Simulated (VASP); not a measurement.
# TaRh3 (Pm-3m) in VASP: relaxation of cell and atoms with PBEsol

Aim: the relaxation of cell and atoms of TaRh3 with PBEsol.

All numbers are computed with VASP 6.6.1; they aren't measurements. Logs are shortened: lines on timing, memory, paths and dates and some standing lists are left out, and cuts for length are marked.

## Step 1: Starting point

Symmetry: Pm-3m, No. 221, cubic system. The conventional cell has a = 3.894 Å, b = 3.894 Å, c = 3.894 Å, α = 90.00°, β = 90.00°, γ = 90.00°. Ta (site symmetry m-3m) is surrounded by 12 Rh at 2.75 Å. Rh (site symmetry 4/mmm) has 4 Ta at 2.75 Å and 8 Rh at 2.75 Å as nearest neighbours.

## Step 2: Relaxation of cell and atoms, PBEsol

INCAR

```
ALGO = Normal
EDIFF = 1E-6
EDIFFG = -0.001
ENCUT = 600
GGA = PS
IBRION = 2
ISIF = 3
ISMEAR = -1
LASPH = True
LCHARG = False
LREAL = False
LWAVE = False
NELM = 100
NSW = 80
PREC = Accurate
SIGMA = 0.15
```

KPOINTS

```
k-points
0
Gamma
  12 12 12
```

POSCAR

```
TaRh3
1.0
    3.8937384483      0.0000000000      0.0000000000
    0.0000000000      3.8937384483      0.0000000000
    0.0000000000      0.0000000000      3.8937384483
Ta Rh
1 3
Direct
    0.0000000000      0.0000000000      0.0000000000
    0.0000000000      0.5000000000      0.5000000000
    0.5000000000      0.0000000000      0.5000000000
    0.5000000000      0.5000000000      0.0000000000
```

Potentials or basis: VASP PAW PBE potentials, release 64 (Ta_pv, Rh_pv).

Command:

```sh
> cat potpaw_PBE.64/Ta_pv/POTCAR potpaw_PBE.64/Rh_pv/POTCAR > POTCAR
> mpirun -np 1 vasp_std > vasp.out
```

OUTCAR:

```text
EDIFF = 1E-6
   EDIFFG = -0.001
   ENCUT = 600
   GGA = PS
   IBRION = 2
   ISIF = 3
   ISMEAR = -1
   LASPH = True
   LREAL = False
   NELM = 100
   NSW = 80
   PREC = Accurate

 ion  position               nearest neighbor table
   1  0.000  0.000  0.000-   2 2.75   3 2.75   4 2.75   2 2.75   3 2.75   2 2.75   4 2.75   2 2.75
                             3 2.75   4 2.75   3 2.75   4 2.75
   2  0.000  0.500  0.500-   1 2.75   3 2.75   4 2.75   1 2.75   4 2.75   1 2.75   3 2.75   1 2.75
                             3 2.75   4 2.75   4 2.75   3 2.75
   3  0.500  0.000  0.500-   1 2.75   2 2.75   4 2.75   1 2.75   4 2.75   2 2.75   4 2.75   4 2.75
                             1 2.75   2 2.75   1 2.75   2 2.75
   4  0.500  0.500  0.000-   1 2.75   2 2.75   3 2.75   2 2.75   3 2.75   1 2.75   3 2.75   3 2.75
                             1 2.75   2 2.75   2 2.75   1 2.75

  LATTYP: Found a simple cubic cell.
 ALAT       =     3.8937384483

  Lattice vectors:

 A1 = (   3.8937384483,   0.0000000000,   0.0000000000)
 A2 = (   0.0000000000,   3.8937384483,   0.0000000000)
 A3 = (   0.0000000000,   0.0000000000,   3.8937384483)

Analysis of symmetry for initial positions (statically):
=====================================================================
 Subroutine PRICEL returns:
 Original cell was already a primitive cell.

 Routine SETGRP: Setting up the symmetry group for a
 simple cubic supercell.

 Subroutine GETGRP returns: Found 48 space group operations
 (whereof 48 operations were pure point group operations)
 out of a pool of 48 trial point group operations.

The static configuration has the point symmetry O_h .

Analysis of symmetry for dynamics (positions and initial velocities):
=====================================================================
 Subroutine PRICEL returns:
 Original cell was already a primitive cell.

 Routine SETGRP: Setting up the symmetry group for a
 simple cubic supercell.

 Subroutine GETGRP returns: Found 48 space group operations
 (whereof 48 operations were pure point group operations)
 out of a pool of 48 trial point group operations.

The dynamic configuration has the point symmetry O_h .

 Subroutine INISYM returns: Found 48 space group operations
 (whereof 48 operations are pure point group operations),
 and found     1 'primitive' translations

----------------------------------------------------------------------------------------

                                     Primitive cell

  volume of cell :      59.0337

  direct lattice vectors                    reciprocal lattice vectors
     3.893738448  0.000000000  0.000000000     0.256822592  0.000000000  0.000000000
     0.000000000  3.893738448  0.000000000     0.000000000  0.256822592  0.000000000
     0.000000000  0.000000000  3.893738448     0.000000000  0.000000000  0.256822592

  length of vectors
     3.893738448  3.893738448  3.893738448     0.256822592  0.256822592  0.256822592

  position of ions in fractional coordinates (direct lattice)
     0.000000000  0.000000000  0.000000000
     0.000000000  0.500000000  0.500000000
     0.500000000  0.000000000  0.500000000
     0.500000000  0.500000000  0.000000000

  ion indices of the primitive-cell ions
   primitive index   ion index
                 1           1
                 2           2
                 3           3
                 4           4

----------------------------------------------------------------------------------------

 KPOINTS: k-points

Automatic generation of k-mesh.
 Grid dimensions read from file:
 generate k-points for:   12   12   12

 Generating k-lattice:

  Cartesian coordinates                     Fractional coordinates (reciprocal lattice)
     0.021401883  0.000000000  0.000000000     0.083333333  0.000000000  0.000000000
     0.000000000  0.021401883  0.000000000     0.000000000  0.083333333  0.000000000
     0.000000000  0.000000000  0.021401883     0.000000000  0.000000000  0.083333333

  Length of vectors
     0.021401883  0.021401883  0.021401883

  Shift w.r.t. Gamma in fractional coordinates (k-lattice)
     0.000000000  0.000000000  0.000000000

 Subroutine IBZKPT returns following result:
 ===========================================

 Found     84 irreducible k-points:

 Following reciprocal coordinates:
            Coordinates               Weight
  0.000000  0.000000  0.000000      1.000000
  0.083333  0.000000  0.000000      6.000000
  0.166667  0.000000  0.000000      6.000000
  0.250000  0.000000  0.000000      6.000000
  0.333333  0.000000  0.000000      6.000000
  0.416667  0.000000  0.000000      6.000000
[... 16 lines left out ...]
  0.333333  0.333333  0.000000     12.000000
  0.416667  0.333333  0.000000     24.000000
 [... further k-points ...]
   k-points           NKPTS =     84   k-points in BZ     NKDIM =     84   number of bands    NBANDS=     33
   number of dos      NEDOS =    301   number of ions     NIONS =      4
   total plane-waves  NPLWV =  32768
   dimension x,y,z NGX =    32 NGY =   32 NGZ =   32
   dimension x,y,z NGXF=    64 NGYF=   64 NGZF=   64
   ions per type =               1   3
   NGX,Y,Z   is equivalent  to a cutoff of  13.66, 13.66, 13.66 a.u.
   NGXF,Y,Z  is equivalent  to a cutoff of  27.33, 27.33, 27.33 a.u.
 SYSTEM =  unknown system
   PREC   = accura    normal or accurate (medium, high low for compatibility)
   ISTART =      0    job   : 0-new  1-cont  2-samecut
   ICHARG =      2    charge: 1-file 2-atom 10-const
   ISPIN  =      1    spin polarized calculation?
   LNONCOLLINEAR =      F non collinear calculations
   LSORBIT =      F    spin-orbit coupling
   LASPH  =      T    aspherical Exc in radial PAW
   ENCUT  =  600.0 eV  44.10 Ry    6.64 a.u.   7.78  7.78  7.78*2*pi/ulx,y,z
   NELM   =    100;   NELMIN=  2; NELMDL= -5     # of ELM steps
   EDIFF  = 0.1E-05   stopping-criterion for ELM
   LREAL  =      F    real-space projection
   EDIFFG = -.1E-02   stopping-criterion for IOM
   NSW    =     80    number of steps for IOM
   IBRION =      2    ionic relax: 0-MD 1-quasi-New 2-CG
   NFREE  =      1    steps in history (QN), initial steepest desc. (CG)
   ISIF   =      3    stress and relaxation
   ISYM   =      2    0-nonsym 1-usesym 2-fastsym
   POTIM  = 0.5000    time-step for ionic-motion
   TEBEG  =    0.0;   TEEND  =   0.0 temperature during run
   PSTRESS=    0.0 pullay stress
   NELECT =      56.0000    total number of electrons
   NUPDOWN=      -1.0000    fix difference up-down
   EMIN   =  10.00;   EMAX   =-10.00  energy-range for DOS
   EFERMI =   0.00;   METHOD = LEGACY
   ISMEAR =    -1;   SIGMA  =   0.15  broadening in eV -4-tet -1-fermi 0-gaus
   EFERMI_NEDOS =   21; number of points for ismear=-14 and -15
   IALGO  =     38    algorithm
   IMIX   =      4    mixing-type and parameters
     AMIX     =   0.40;   BMIX     =  1.00
     AMIX_MAG =   1.60;   BMIX_MAG =  1.00
  volume/ion in A,a.u.               =      14.76        99.59
  Fermi-wavevector in a.u.,A,eV,Ry     =   1.608560  3.039739 35.204624  2.587467
  Thomas-Fermi vector in A             =   2.704410
   LORBIT       =      0    0 simple, 1 ext, 2 COOP (PROOUT), +10 PAW based schemes
   GGA     = PS    functional components
   LHFCALC =     F    Hartree Fock is set to
   AEXX    =    0.0000 exact exchange contribution
   IVDW    =     0    specifies the selected vdW correction
   LEPSILON=     F    determine dielectric tensor
   LRPA    =     F    only Hartree local field effects (RPA)
 conjugate gradient relaxation of ions
 non-spin polarized calculation
  energy-cutoff  :      600.00
  volume of cell :       59.03
 maximum number of plane-waves:      1988
 NGX is ok and might be reduce to    32
   NGX = 15   NGY = 15   NGZ = 15

--------------------------------------- Ionic step        1  -------------------------------------------

 number of electron      56.0000018 magnetization

 Free energy of the ion-electron system (eV)
  ---------------------------------------------------
  ext. energy  EPLUGINS =         0.00000000
  ---------------------------------------------------
  free energy    TOTEN  =       -39.47062444 eV

  energy without entropy =      -39.28435056  energy(sigma->0) =      -39.37748750

 E-fermi :   9.9431     XC(G=0): -13.7907

 val. band max:        9.9398216613   @ k =   0.4167   0.2500   0.0833
 cond. band min:       9.9571567975   @ k =   0.2500   0.2500   0.0000
 fundamental gap:      0.0173351362
 Fermi energy:         9.9430513821

 k-point     1 :       0.0000    0.0000    0.0000
  band No.  band energies     occupation
      1     -36.6264      2.00000
      2     -36.6264      2.00000
      3     -36.6264      2.00000
      4     -36.4179      2.00000
      5     -36.4179      2.00000
      6     -36.4179      2.00000
[... 853 lines left out ...]
     32      11.9743      0.00000
     33      12.0077      0.00000

 [... further k-points ...]
[... 5 lines left out ...]
  --------------------------------------------------------------------------------------
  -------------------------------------------------------------------------------------
  Total       -3.4987051     -3.4987051     -3.4987051     -0.0000000     -0.0000000      0.0000000
  in kB      -94.9549457    -94.9549457    -94.9549457     -0.0000000     -0.0000000      0.0000000
  external PRESSURE =     -94.9549457 kB  Pullay stress =       0.0000000 kB

 VOLUME and BASIS-vectors are now :
 -----------------------------------------------------------------------------
  energy-cutoff  :      600.00
  volume of cell :       59.03
      direct lattice vectors                 reciprocal lattice vectors
     3.893738448  0.000000000  0.000000000     0.256822592  0.000000000  0.000000000
     0.000000000  3.893738448  0.000000000     0.000000000  0.256822592  0.000000000
     0.000000000  0.000000000  3.893738448     0.000000000  0.000000000  0.256822592
[... 229 lines left out ...]
 POSITION                                       TOTAL-FORCE (eV/Angst)
 -----------------------------------------------------------------------------------
      0.00000      0.00000      0.00000        -0.000000     -0.000000      0.000000
     -0.00000      1.92399      1.92399         0.000000     -0.000000      0.000000
      1.92399     -0.00000      1.92399        -0.000000      0.000000      0.000000
      1.92399      1.92399     -0.00000        -0.000000     -0.000000      0.000000
 -----------------------------------------------------------------------------------
    total drift:                                0.000000     -0.000000     -0.000000

  FREE ENERGIE OF THE ION-ELECTRON SYSTEM (eV)
  ---------------------------------------------------
  free  energy   TOTEN  =       -39.5336795798 eV

  energy  without entropy=      -39.3597309699  energy(sigma->0) =      -39.44670527

--------------------------------------- Ionic step        8  -------------------------------------------

 number of electron      56.0000013 magnetization

 Free energy of the ion-electron system (eV)
  ---------------------------------------------------
  ext. energy  EPLUGINS =         0.00000000
  ---------------------------------------------------
  free energy    TOTEN  =       -39.53367970 eV

  energy without entropy =      -39.35971504  energy(sigma->0) =      -39.44669737

 E-fermi :  10.4927     XC(G=0): -14.0068

 val. band max:       10.4894411773   @ k =   0.4167   0.2500   0.0833
 cond. band min:      10.5071143618   @ k =   0.2500   0.2500   0.0000
 fundamental gap:      0.0176731845
 Fermi energy:        10.4927123635

 k-point     1 :       0.0000    0.0000    0.0000
  band No.  band energies     occupation
      1     -36.1920      2.00000
      2     -36.1920      2.00000
      3     -36.1920      2.00000
      4     -35.9527      2.00000
      5     -35.9527      2.00000
      6     -35.9527      2.00000
[... 853 lines left out ...]
     32      12.6023      0.00000
     33      12.6594      0.00000

 [... further k-points ...]
[... 5 lines left out ...]
  --------------------------------------------------------------------------------------
  -------------------------------------------------------------------------------------
  Total       -0.0010062     -0.0010062     -0.0010062      0.0000000      0.0000000      0.0000000
  in kB       -0.0282929     -0.0282929     -0.0282929      0.0000000      0.0000000      0.0000000
  external PRESSURE =      -0.0282929 kB  Pullay stress =       0.0000000 kB

 VOLUME and BASIS-vectors are now :
 -----------------------------------------------------------------------------
  energy-cutoff  :      600.00
  volume of cell :       56.98
      direct lattice vectors                 reciprocal lattice vectors
     3.848034592 -0.000000000  0.000000000     0.259872924  0.000000000 -0.000000000
    -0.000000000  3.848034592 -0.000000000     0.000000000  0.259872924  0.000000000
     0.000000000 -0.000000000  3.848034592    -0.000000000  0.000000000  0.259872924

 POSITION                                       TOTAL-FORCE (eV/Angst)
 -----------------------------------------------------------------------------------
      3.84803      3.84803      3.84803        -0.000000      0.000000     -0.000000
     -0.00000      1.92402      1.92402        -0.000000     -0.000000      0.000000
      1.92402     -0.00000      1.92402         0.000000     -0.000000      0.000000
      1.92402      1.92402      3.84803         0.000000      0.000000      0.000000
 -----------------------------------------------------------------------------------
    total drift:                                0.000000      0.000000     -0.000000

  FREE ENERGIE OF THE ION-ELECTRON SYSTEM (eV)
  ---------------------------------------------------
  free  energy   TOTEN  =       -39.5336797034 eV

  energy  without entropy=      -39.3597150417  energy(sigma->0) =      -39.44669737

 reached required accuracy - stopping structural energy minimisation
```

Run time: 4.3 min. Hardware: 1 thread of Intel Xeon 6975P-C (Granite Rapids), shared host; peak memory 0.31 GiB.

What came out:

| Property | Result |
| --- | --- |
| Free energy | -39.5337 eV |
| Relaxed volume | 14.24 Å³/atom |
| Relaxed cell | a = 3.848 Å, b = 3.848 Å, c = 3.848 Å, α = 90.00°, β = 90.00°, γ = 90.00° |
| Space group after relaxing (to 0.05 Å) | Pm-3m (No. 221) |
| Energy gained by relaxing | 15.8 meV/atom |
| Ionic steps | 8 |
| Pressure after relaxing | 0.0 GPa |
| Band gap on the k mesh | none (metal or under the smearing width) |

Step by step:
```csv
step,energy change (eV),largest force (eV/Å),pressure (GPa),volume (Å³)
1,0.0000,0.0000,-9.50,59.03
2,0.4365,0.0000,34.30,51.87
3,-0.0630,0.0000,-0.33,57.05
4,-0.0631,0.0000,-0.09,57.00
5,-0.0630,0.0000,0.11,56.96
6,-0.0630,0.0000,-0.23,57.02
7,-0.0631,0.0000,0.02,56.98
8,-0.0631,0.0000,0.00,56.98
```

Final structure:
```
Ta Rh
1.0
     3.84803    0.00000    0.00000
     0.00000    3.84803    0.00000
     0.00000    0.00000    3.84803
Ta Rh
1 3
Cartesian
  3.8480 3.8480 3.8480
  0.0000 1.9240 1.9240
  1.9240 0.0000 1.9240
  1.9240 1.9240 3.8480
```

Caveat: the PAW data sets were made with another functional, which shifts forces and pressure a little. The run has no spin-orbit coupling, so splittings on Ta are missing.
